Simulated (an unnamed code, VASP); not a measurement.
# Cu2O (Cuprite) in two plane-wave programs

Aim: how closely do two programs agree when they are given the same cell, functional and k mesh? The cell is taken from a series of runs on this material, whose earlier steps may have relaxed, scaled, displaced or heated it; both programs get it as it stands.

Calculated with the unnamed code; plane waves, with VASP 6.6.1 beside it; PBE with D3(BJ).

**1. Starting point**

It takes space group Pn-3m (No. 224, cubic). Conventional cell: a = 4.252 Å, b = 4.252 Å, c = 4.252 Å, α = 90.00°, β = 90.00°, γ = 90.00°. Nearest to Cu lie 2 O at 1.84 Å. Nearest to O lie 4 Cu at 1.84 Å. Farther neighbours and most contacts between anions are not listed.

**2. The unnamed code: relaxation of cell and atoms, PBE with D3(BJ)**

The unnamed code runs on its default PAW (the set named soft_2) files.

The relaxed volume is the usual yardstick between codes: in a stiff, nearly cubic crystal its relative difference is about their pressure difference at one cell divided by the bulk modulus.

File input.yaml:

```yaml
crystal:
  lattice:
    - [4.2515434801, 0.0, 0.0]
    - [0.0, 4.2515434801, 0.0]
    - [0.0, 0.0, 4.2515434801]
  atoms:
    - { symbol: Cu, position: [0.25, 0.25, 0.25] }
    - { symbol: Cu, position: [0.25, 0.75, 0.75] }
    - { symbol: Cu, position: [0.75, 0.75, 0.25] }
    - { symbol: Cu, position: [0.75, 0.25, 0.75] }
    - { symbol: O, position: [0.0, 0.0, 0.0] }
    - { symbol: O, position: [0.5, 0.5, 0.5] }
kpoints:
  mp_grid: { grid: [8, 8, 8] }
hamiltonian:
  xc: pbe
  dispersion: d3bj
scf:
  occupations: { method: fixed }
output:
  forces: true
  stress: true
  eigenvalues: true
relax:
  adjacent_minimum: "off"
  f_tol: 0.001
  max_steps: 60
  cell: { stress_tol: 0.01 }
```

On the command line:

```bash
$ dft run input.yaml --threads 8 --pin off --max-ram 14336MiB --backend cpu --events-out ev --progress --plain --runs-dir out
```

Numbers of over 12 decimals in the logs are rounded to 6 here.

Log:

```text
Engine: dft, aarch64-unknown-linux-gnu
Pseudopotentials: kind: paw
Pseudopotential: Cu, paw, valence charge 19, recommended cutoff 420 eV (normal), Cu.paw
Pseudopotential: O, paw, valence charge 6, recommended cutoff 420 eV (normal), O.paw
Functional definition: PBE
  parameter kappa = 0.804
  parameter beta = 0.066725
  exchange = pbe_x(kappa = kappa, mu = beta*pi^2/3)
  correlation = pbe_c(beta = beta)
Crystal: 6 atoms, lattice volume = 76.849 Å³
Basis set: ecut = 420 eV, 1503 PW (Γ), exchange–correlation on 60×60×60 points (8 copies of the dense FFT grid, shifted against one another)
Bands: 53, of which v1, the nominal top of the filled ones, is band 44 counted from 1 (43 counted from 0)
Symmetry: 48 space group operations
Space group: Pn-3m (ITA 224), of the structure as read, at distance tolerance 4.3e-5 Å
k-points: 35 of 512
Non-local potential: Cu, projectors of the file, l = 0: 3, l = 1: 2, l = 2: 3, l = 3: 1
Non-local potential: O, projectors of the file, l = 0: 2, l = 1: 2, l = 2: 1
PAW form: soft (Blöchl's): semilocal exchange-correlation on the pseudo side does not see the compensation charge
PAW one-centre angular grid: Cu, 590 points (default); XC on 64 Gauss nodes
PAW one-centre angular grid: O, 110 points (default); XC on 64 Gauss nodes
Initial density: superposition of atomic densities (neutral atoms: chi_scale 0, normalization atom), corrected by the library's trained network
Initial wavefunctions: pseudopotential atomic-orbital guess
Functional: x = pbe(κ = 0.804, μ = 0.219515), c = pbe(β = 0.066725)
SCF iter   1: F=—  HF=-27634.823837 eV  |F-HF|=—  |Δ(HF+E_count)|=         —  Δρ=1.59e-3  dr2=1.12e-3  ethr=1.77e-3  ⟨swp⟩=4.8  Hψ=6029  notcnv=0  defer=227
preconditioner: auto → Resta (q_TF=auto, 2.791 Å⁻¹)  ε∞=10.9  [insulator: Δε(μ)=0.549 eV  Ē_g=10.060 eV  n_scr=26 (ndim 8)  ℏωp=31.7 eV  f_vac=0.021  ε∞_Penn≈10.9]
SCF iter   2: F=—  HF=-27634.824292 eV  |F-HF|=—  |Δ(HF+E_count)|=   4.55e-4  Δρ=6.61e-4  dr2=2.28e-4  ethr=1.28e-6  ⟨swp⟩=3.0  Hψ=3571  notcnv=0  defer=238
SCF iter   3: F=—  HF=-27634.824488 eV  |F-HF|=—  |Δ(HF+E_count)|=   1.96e-4  Δρ=7.93e-4  dr2=2.93e-4  ethr=2.59e-7  ⟨swp⟩=2.2  Hψ=3246  notcnv=0  defer=236
SCF iter   4: F=—  HF=-27634.824483 eV  |F-HF|=—  |Δ(HF+E_count)|=   4.62e-6  Δρ=1.65e-4  dr2=1.71e-5  ethr=2.59e-7  ⟨swp⟩=2.0  Hψ=2485  notcnv=0  defer=143
SCF iter   5: F=—  HF=-27634.824317 eV  |F-HF|=—  |Δ(HF+E_count)|=   1.66e-4  Δρ=9.09e-5  dr2=4.70e-6  ethr=1.94e-8  ⟨swp⟩=2.0  Hψ=2693  notcnv=0  defer=104
SCF iter   6: F=—  HF=-27634.824317 eV  |F-HF|=—  |Δ(HF+E_count)|=   2.41e-7  Δρ=2.75e-5  dr2=3.96e-7  ethr=5.34e-9  ⟨swp⟩=2.1  Hψ=2565  notcnv=0  defer=104
SCF iter   7: F=—  HF=-27634.824317 eV  |F-HF|=—  |Δ(HF+E_count)|=   1.81e-8  Δρ=1.67e-5  dr2=1.08e-7  ethr=1.14e-10  ⟨swp⟩=9.8  Hψ=8292  notcnv=0
SCF iter   8: F=-27634.824317 eV  HF=-27634.824317 eV  |F-HF|=2.78e-9  |Δ(HF+E_count)|=   1.99e-8  Δρ=5.56e-6  dr2=1.31e-8  ethr=1.14e-10  ⟨swp⟩=4.0  Hψ=5634  notcnv=0
SCF 1 converged in 8 iterations: F = -27634.824317 eV  dr2 = 1.31e-8
  greatest PAW one-centre occupation: 1.000 electrons in one spin orbital (limit 2), on the Cu atom at site 0 (counted from 0), in its partial waves of l = 0
relax step   1: F+E_penalty+E_count = -27634.82431675 eV  Δ(F+E_penalty+E_count) = +0.000e0 eV  max|allowed force component| = 3.469e-18 eV/Å  Δτ_max = 0.0000 Å  P = -0.015 GPa  Ω = 76.849 Å³  (8 SCF iters, dr2 threshold 1.00e-7 eV, accepted)
[...]
relax step   2: F+E_penalty+E_count = -27634.82432765 eV  Δ(F+E_penalty+E_count) = -1.090e-5 eV  max|allowed force component| = 2.776e-17 eV/Å  Δτ_max = 0.0000 Å  P = -0.008 GPa  Ω = 76.845 Å³  energy of the carried Pulay correction = +1.058e-5 eV  (5 SCF iters, dr2 threshold 5.76e-10 eV, accepted)
[...]
relax step   3: F+E_penalty+E_count = -27634.82432765 eV  Δ(F+E_penalty+E_count) = -1.528e-10 eV  max|allowed force component| = 2.776e-17 eV/Å  Δτ_max = 0.0000 Å  P = -0.008 GPa  Ω = 76.845 Å³  stress off target by 8.18e-3 GPa  SCF on the basis re-selected at this cell (its energy is not comparable with the rows above)  (6 SCF iters)
basis re-selected at this cell: Δ(F+E_penalty+E_count) = -1.528e-10 eV, ΔP = -0.000 GPa vs the last step (what re-selecting the basis moved, of the pressure what is left beyond the Pulay correction that the steps carried, after the strain that the cell walked since its last selection, with what the two solves' SCF thresholds leave and, on support functions, any second-order correction that the steps lacked; it is no  [...]
SCF converged after 6 iterations
Free energy (F): -27634.824328 eV
Harris-Foulkes:  -27634.824328 eV  (|F-HF|=0.00e0)
Internal energy: -27634.824328 eV  (E = F + TS)
E sigma→0 (E₀):  -27634.824328 eV
Fermi energy:    11.103374 eV
--- Per-component energies (eV) ---
  E_band       = -1823.363527
  E_kinetic    = 1545.313784
  E_local      = -19697.356880  (includes V_loc(G=0)·N_el)
  E_nonlocal   = 1675.658511
  E_hartree    = 8598.199180
  E_xc         = -498.968510
  E_vxc        = -641.446307  (∫ρ·V_xc dr)
  E_paw        = -6980.954954  (= ΣΔE_a)
  E_vpaw       = -1901.937205  (= ΣTr[D̂ρ^β])
  E_aug_tail   = 0.006024  (compensation charges beyond the density's cutoff)
  E_ewald      = -12274.858111
  E_disp       = -1.863373  (pairwise vdW)
  E_smearing   = -0.000000  (= −TS)
  E_closure    = -0.000000  (closes the sum)
  Σ components = -27634.824328   (vs F -27634.824328, Δ=0.00e0)
--- Forces (eV/Å), atoms counted from 1 ---
  atom   1  Cu    -0.00000000     0.00000000    -0.00000000
  atom   2  Cu    -0.00000000     0.00000000     0.00000000
  atom   3  Cu    -0.00000000    -0.00000000    -0.00000000
  atom   4  Cu    -0.00000000    -0.00000000     0.00000000
  atom   5  O     -0.00000000     0.00000000     0.00000000
  atom   6  O      0.00000000    -0.00000000    -0.00000000
  max |Σ_I F_I| component: 4.63e-18 eV/Å
--- Stress (GPa, compression-positive) ---
       -0.008176       0.000000       0.000000
        0.000000      -0.008176      -0.000000
        0.000000      -0.000000      -0.008176
  P = ⅓ Tr σ = -0.0082 GPa (-0.082 kbar)
--- Band table (eV; the first three rows and the last of 35) ---
  k-point 0: bands = [... 40 lower, 9.5348, 11.1034, 11.1034, 11.1034, 11.6509, 12.2960, 12.2960, 19.0520, ... 5 higher]
  k-point 1: bands = [... 40 lower, 9.5191, 10.5034, 11.0642, 11.0642, 11.7872, 12.5525, 12.9374, 18.7201, ... 5 higher]
  k-point 2: bands = [... 40 lower, 9.5383, 9.7199, 10.9524, 10.9524, 12.1764, 13.2216, 13.6860, 18.0821, ... 5 higher]
  k-point 34: bands = [... 40 lower, 10.1120, 10.5299, 10.5299, 10.5299, 13.5183, 13.5183, 13.5183, 15.9979, ... 5 higher]
--- Relaxed structure (2 steps of the walk, 2 accepted, 1 SCFs on fresh bases) ---
  F+E_penalty+E_count = -27634.82432765 eV   max|allowed force component| = 2.776e-17 eV/Å   (the final SCF, on the basis selected at the relaxed cell)
  cell:  # Å, volume = 76.8449 Å³
    - [4.251463, 0, 0.0]
    - [0, 4.251463, 0]
    - [0.0, 0, 4.251463]
  atoms:
    - { symbol: Cu, position: [0.25, 0.25, 0.25] }
    - { symbol: Cu, position: [0.25, 0.75, 0.75] }
    - { symbol: Cu, position: [0.75, 0.75, 0.25] }
    - { symbol: Cu, position: [0.75, 0.25, 0.75] }
    - { symbol: O, position: [0, 0, 0] }
    - { symbol: O, position: [0.5, 0.5, 0.5] }
```

Wall time 6.9 s (8 threads of Arm Neoverse N1, shared host); peak memory 0.54 GiB.

In the SCF lines HF is the Harris–Foulkes energy and dr2 the Hartree energy of the density residual, in eV; the loop may stop once dr2 is under the threshold and the program's other checks hold. Hψ counts applications of the Hamiltonian.

**3. VASP: relaxation of cell and atoms, PBE with D3(BJ)**

The same cell, functional and mesh now go to VASP, with its own data sets.

Lines of VASP's logs that name or quote its potential files are left out.

File INCAR:

```
SYSTEM = Cu2O
PREC = Accurate
ENCUT = 600
EDIFF = 1E-07
NELM = 120
ISMEAR = 0
SIGMA = 0.01
LREAL = .FALSE.
ALGO = Normal
GGA = PE
IVDW = 12
NBANDS = 34
LASPH = .TRUE.
LORBIT = 11
LWAVE = .FALSE.
LCHARG = .FALSE.
ISIF = 3
IBRION = 2
NSW = 80
EDIFFG = -0.005
GGA_COMPAT = .FALSE.
NELMIN = 4
EFERMI = MIDGAP
KPAR = 2
```

File POSCAR:

```
Cu2O
1.0
    4.2515430000      0.0000000000      0.0000000000
    0.0000000000      4.2515430000      0.0000000000
    0.0000000000      0.0000000000      4.2515430000
Cu O
4 2
Direct
    0.2500000588      0.2500000588      0.2500000588
    0.2500000588      0.7500001764      0.7500001764
    0.7500001764      0.7500001764      0.2500000588
    0.7500001764      0.2500000588      0.7500001764
    0.0000000000      0.0000000000      0.0000000000
    0.5000001176      0.5000001176      0.5000001176
```

File KPOINTS:

```
Automatic mesh
0
Gamma
8 8 8
0 0 0
```

PAW data sets: Cu and O (PBE family, release 64).

On the command line:

```bash
$ mpirun -np 2 vasp_std
```

Log:

```text
[banner, memory and clock lines left out]
running    2 mpi-ranks, on    1 nodes
 distrk:  each k-point on    1 cores,    2 groups
 distr:  one band on    1 cores,    1 groups

 POSCAR found type information on POSCAR CuO
 POSCAR found :  2 types and       6 ions
 LDA part: xc-table for (Slater+PW92), standard interpolation
 POSCAR, INCAR and KPOINTS ok, starting setup
 FFT: planning ... GRIDC
 FFT: planning ... GRID_SOFT
 FFT: planning ... GRID
 WAVECAR not read
 entering main loop
       N       E                     dE             d eps       ncg     rms          rms(c)
DAV:   1     0.559556141294E+03    0.55956E+03   -0.27911E+04  2380   0.290E+03
DAV:   2     0.684154509950E+02   -0.49114E+03   -0.47629E+03  2400   0.504E+02
DAV:   3    -0.264085160602E+02   -0.94824E+02   -0.91304E+02  3250   0.241E+02
DAV:   4    -0.333029088049E+02   -0.68944E+01   -0.67752E+01  3622   0.709E+01
DAV:   5    -0.333867928763E+02   -0.83884E-01   -0.83702E-01  3330   0.998E+00    0.185E+01
DAV:   6    -0.304041467660E+02    0.29826E+01   -0.61681E+01  3264   0.148E+02    0.123E+01
DAV:   7    -0.271759290377E+02    0.32282E+01   -0.14985E+01  3120   0.948E+01    0.326E+00
DAV:   8    -0.272780920486E+02   -0.10216E+00   -0.18598E+00  2938   0.840E+00    0.165E+00
DAV:   9    -0.272537378850E+02    0.24354E-01   -0.98752E-02  3324   0.433E+00    0.632E-01
DAV:  10    -0.272478627582E+02    0.58751E-02   -0.41703E-02  3236   0.324E+00    0.300E-01
DAV:  11    -0.272466089796E+02    0.12538E-02   -0.90657E-03  3924   0.113E+00    0.855E-02
DAV:  12    -0.272464918849E+02    0.11709E-03   -0.11614E-03  3220   0.349E-01    0.226E-02
DAV:  13    -0.272465040995E+02   -0.12215E-04   -0.15561E-04  3220   0.165E-01    0.917E-03
DAV:  14    -0.272465028027E+02    0.12968E-05   -0.11763E-05  3032   0.739E-02    0.253E-03
DAV:  15    -0.272465027310E+02    0.71728E-07   -0.98480E-07  3202   0.175E-02
   1 F= -.29109341E+02 E0= -.29109341E+02  d E =-.291093E+02
 curvature:   0.00 expect dE= 0.000E+00 dE for cont linesearch  0.000E+00
 trial: gam= 0.00000 g(F)=  0.126E-39 g(S)=  0.288E-02 ort = 0.000E+00 (trialstep = 0.100E+01)
 search vector abs. value=  0.288E-02
 bond charge predicted
       N       E                     dE             d eps       ncg     rms          rms(c)
DAV:   1    -0.273376907562E+02   -0.91188E-01   -0.11804E+00  2766   0.183E+01    0.222E+00
DAV:   2    -0.272908996843E+02    0.46791E-01   -0.70403E-01  2788   0.157E+01    0.974E-01
DAV:   3    -0.272656434756E+02    0.25256E-01   -0.13384E-01  2848   0.790E+00    0.373E-01
DAV:   4    -0.272640318505E+02    0.16116E-02   -0.27444E-03  3528   0.908E-01    0.196E-01
DAV:   5    -0.272634102747E+02    0.62158E-03   -0.14185E-03  4102   0.734E-01    0.760E-02
DAV:   6    -0.272632987281E+02    0.11155E-03   -0.52353E-04  3700   0.286E-01    0.135E-02
DAV:   7    -0.272633023866E+02   -0.36585E-05   -0.49232E-05  2894   0.446E-02    0.635E-03
DAV:   8    -0.272633038912E+02   -0.15046E-05   -0.20582E-06  3444   0.170E-02    0.854E-04
DAV:   9    -0.272633042420E+02   -0.35079E-06   -0.14160E-07  1544   0.513E-03    0.447E-04
DAV:  10    -0.272633041654E+02    0.76628E-07   -0.17463E-08  1264   0.263E-03
   2 F= -.29110340E+02 E0= -.29110340E+02  d E =-.999698E-03
 trial-energy change:   -0.001000  1 .order   -0.000976   -0.002881    0.000929
 step:   0.7629(harm=  0.7562)  dis= 0.00000  next Energy=   -29.110450 (dE=-0.111E-02)
 bond charge predicted
       N       E                     dE             d eps       ncg     rms          rms(c)
DAV:   1    -0.272639106098E+02   -0.60637E-03   -0.66100E-02  2776   0.429E+00    0.532E-01
DAV:   2    -0.272613748470E+02    0.25358E-02   -0.41042E-02  2800   0.380E+00    0.241E-01
DAV:   3    -0.272598251730E+02    0.15497E-02   -0.79178E-03  2812   0.194E+00    0.856E-02
DAV:   4    -0.272597430739E+02    0.82099E-04   -0.17295E-04  3646   0.198E-01    0.465E-02
DAV:   5    -0.272597107581E+02    0.32316E-04   -0.94010E-05  4134   0.185E-01    0.208E-02
DAV:   6    -0.272597026590E+02    0.80991E-05   -0.36341E-05  3750   0.783E-02    0.374E-03
DAV:   7    -0.272597027278E+02   -0.68832E-07   -0.36764E-06  2714   0.121E-02    0.151E-03
DAV:   8    -0.272597023627E+02    0.36510E-06   -0.14270E-07  1590   0.399E-03    0.212E-04
DAV:   9    -0.272597022826E+02    0.80115E-07   -0.34592E-08  1262   0.248E-03
   3 F= -.29110468E+02 E0= -.29110468E+02  d E =-.112723E-02
 curvature:  -0.38 expect dE=-0.468E-08 dE for cont linesearch -0.468E-08
 trial: gam= 0.00000 g(F)=  0.239E-39 g(S)=  0.124E-07 ort =-0.597E-05 (trialstep = 0.953E+00)
 search vector abs. value=  0.125E-07
 reached required accuracy - stopping structural energy minimisation
```

From OUTCAR (step 3):

```text
ion  position               nearest neighbor table
   1  0.250  0.250  0.250-   5 1.84   6 1.84
   2  0.250  0.750  0.750-   5 1.84   6 1.84
   3  0.750  0.750  0.250-   5 1.84   6 1.84
   4  0.750  0.250  0.750-   5 1.84   6 1.84
   5  0.000  0.000  0.000-   2 1.84   3 1.84   4 1.84   1 1.84
   6  0.500  0.500  0.500-   2 1.84   3 1.84   4 1.84   1 1.84

  LATTYP: Found a simple cubic cell.
 ALAT       =     4.2515430000

 Subroutine GETGRP returns: Found 48 space group operations
 (whereof 24 operations were pure point group operations)

The static configuration has the point symmetry T_d .
 The point group associated with its full space group is O_h .

 Found     35 irreducible k-points:

   k-points           NKPTS =     35   k-points in BZ     NKDIM =     35   number of bands    NBANDS=     34

   dimension x,y,z NGX =    36 NGY =   36 NGZ =   36
   dimension x,y,z NGXF=    72 NGYF=   72 NGZF=   72

   ENCUT  =  600.0 eV  44.10 Ry    6.64 a.u.   8.49  8.49  8.49*2*pi/ulx,y,z

   NELECT =      56.0000    total number of electrons

 k-points in reciprocal lattice and weights: Automatic mesh
   0.00000000  0.00000000  0.00000000       0.002
   0.12500000  0.00000000  0.00000000       0.012
   0.25000000  0.00000000  0.00000000       0.012
   0.37500000  0.00000000  0.00000000       0.012
   0.50000000  0.00000000  0.00000000       0.006
   0.12500000  0.12500000  0.00000000       0.023
   0.25000000  0.12500000  0.00000000       0.047
   0.37500000  0.12500000  0.00000000       0.047
   0.50000000  0.12500000  0.00000000       0.023
[...]
0.50000000  0.50000000  0.37500000       0.012
   0.50000000  0.50000000  0.50000000       0.002

 Edisp (eV)   -1.84704

 average (electrostatic) potential at core
       1 -66.0534       2 -66.0535       3 -66.0535       4 -66.0535       5 -71.9881
       6 -71.9881

 E-fermi :   5.0376

 k-point     1 :       0.0000    0.0000    0.0000
  band No.  band energies     occupation
    ...
     24       3.1958      2.00000
     25       3.1958      2.00000
     26       4.7687      2.00000
     27       4.7687      2.00000
     28       4.7687      2.00000
     29       5.3066      0.00000
     30       6.0238      0.00000
     31       6.0238      0.00000
     32      12.7174      0.00000
     33      12.7174      0.00000
    ...

 k-point     2 :       0.1250    0.0000    0.0000
  band No.  band energies     occupation
    ...
     24       3.1814      2.00000
     25       3.1814      2.00000
     26       4.1892      2.00000
     27       4.7303      2.00000
     28       4.7303      2.00000
     29       5.4439      0.00000
     30       6.2751      0.00000
     31       6.6422      0.00000
     32      12.3890      0.00000
     33      12.6408      0.00000
    ...

 k-point     3 :       0.2500    0.0000    0.0000
  band No.  band energies     occupation
    ...
     24       3.2145      2.00000
     25       3.2145      2.00000
     26       3.4144      2.00000
     27       4.6202      2.00000
     28       4.6202      2.00000
     29       5.8358      0.00000
     30       6.9350      0.00000
     31       7.3729      0.00000
     32      11.7727      0.00000
     33      12.1511      0.00000
    ...

 Edisp (eV)   -1.85077

  Total      -0.00072    -0.00072    -0.00072     0.00000     0.00000     0.00000
  in kB      -0.01484    -0.01484    -0.01484     0.00000     0.00000     0.00000
  external pressure =       -0.01 kB  Pullay stress =        0.00 kB

  energy-cutoff  :      600.00
  volume of cell :       77.34
      direct lattice vectors                 reciprocal lattice vectors
     4.260556147  0.000000000 -0.000000000     0.234711142 -0.000000000 -0.000000000
     0.000000000  4.260556147  0.000000000     0.000000000  0.234711142  0.000000000
     0.000000000 -0.000000000  4.260556147     0.000000000 -0.000000000  0.234711142

 POSITION                                       TOTAL-FORCE (eV/Angst)
 -----------------------------------------------------------------------------------
      1.06514      1.06514      1.06514        -0.000000      0.000000      0.000000
      1.06514      3.19542      3.19542         0.000000     -0.000000      0.000000
      3.19542      3.19542      1.06514        -0.000000      0.000000      0.000000
      3.19542      1.06514      3.19542         0.000000     -0.000000     -0.000000
      0.00000      0.00000     -0.00000         0.000000     -0.000000     -0.000000
      2.13028      2.13028      2.13028        -0.000000     -0.000000     -0.000000
 -----------------------------------------------------------------------------------
    total drift:                               -0.000898     -0.000898     -0.000898

  FREE ENERGIE OF THE ION-ELECTRON SYSTEM (eV)
  ---------------------------------------------------
  free  energy   TOTEN  =       -29.1104677403 eV

  energy  without entropy=      -29.1104677403  energy(sigma->0) =      -29.11046774

 reached required accuracy - stopping structural energy minimisation

 total charge
# of ion       s       p       d       tot
------------------------------------------
    1        0.425   0.326   9.226   9.978
    2        0.425   0.326   9.226   9.978
    3        0.425   0.326   9.226   9.978
    4        0.425   0.326   9.226   9.978
    5        1.541   3.487   0.000   5.028
    6        1.541   3.487   0.000   5.028
--------------------------------------------------
tot          4.784   8.279  36.906  49.970

[... 3 further parts left out ...]
```

This run has no spin polarisation, so a moment on Cu, if there is one, isn't seen.

**4. Differences**

Known differences besides the potentials themselves: fixed occupations in the unnamed code, narrow Gaussian smearing in VASP; the data sets hold 88 valence electrons in the unnamed code (on its default PAW (the set named soft_2) files) and 56 in VASP; the cutoff is 420 eV in the unnamed code and 600 eV in VASP; the unnamed code adds a Pulay correction to the stress that steers its cell, VASP none. Total energies have different zeros and are not compared.

Compared:

```tsv
quantity	unnamed code	VASP	difference
volume (Å³)	76.84	77.34	-0.64 %
edge a after relaxation, in the typed setting (Å)	4.252	4.261	-0.21 %
```

**5. Summary of results**

| Item | Value |
| --- | --- |
| difference in volume (relaxation of cell and atoms, PBE with D3(BJ)) | -0.64 % |

**Reading.** The difference in volume is -0.64 % (relaxation of cell and atoms, PBE with D3(BJ)), within the 1.2 % picked in this series as the mark of a large difference, as far as the stopping tolerances let one tell. The data sets hold unlike numbers of valence electrons (88 in the unnamed code and 56 in VASP), so part of the differences may come from the potentials. How closely two codes agree says nothing of how well the functional describes the real material.

[Lines on the potential files, build, host, timing and source positions are cut from VASP's logs without a mark.]

[Logs are printed without paths, hosts, clocks, repeated set-up lines and the standing remarks that a program may print on its own settings, such as how far it seeks lower states.]

[Hosts, paths, dates, database ids (printed as entryN), source tags and the programs' standing remarks are cut or masked in the printed files.]

[VASP runs that did not converge can be left out without a line of their own.]
